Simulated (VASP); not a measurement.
# YSe: single point with PBEsol

The system is YSe.

```
Y Se
1.0
     0.00000    2.87500    2.87500
     2.87500    0.00000    2.87500
     2.87500    2.87500    0.00000
Y Se
1 1
Cartesian
  0.0000 0.0000 0.0000
  2.8750 2.8750 2.8750
```

| Item | Value |
| --- | --- |
| Program | VASP 6.6.1 |
| Task | single point |
| Functional | PBEsol |
| Potentials or basis | VASP PAW PBE potentials, release 64 (Y_sv, Se) |
| Cutoff | 520 eV |
| k mesh | 16 × 16 × 16 |
| Occupations | gaussian, width 0.15 eV |
| Spin | no spin polarisation |

```
Pressure : -2.5 GPa
```

Levels at points of the mesh, in eV from the Fermi level:
| k point | band 7 | band 8 | band 9 | band 10 | band 11 | band 12 |
| --- | --- | --- | --- | --- | --- | --- |
| (0.00, 0.00, 0.00) | -2.99 | -2.99 | -0.22 | -0.22 | -0.22 | 0.55 |
| (0.50, 0.00, 0.00) | -4.84 | -4.84 | 1.66 | 2.26 | 2.26 | 2.33 |
| (0.50, 0.50, 0.00) | -3.86 | -3.86 | -2.14 | 1.65 | 2.37 | 3.14 |

Wall time 2.3 min on 1 thread of Intel(R) Xeon(R) Platinum 8259CL CPU @ 2.50GHz (Skylake/Cascade Lake), with other jobs on the host, peak memory 0.28 GiB.

Caveat: the PAW data sets were made with another functional, which shifts forces and pressure a little.
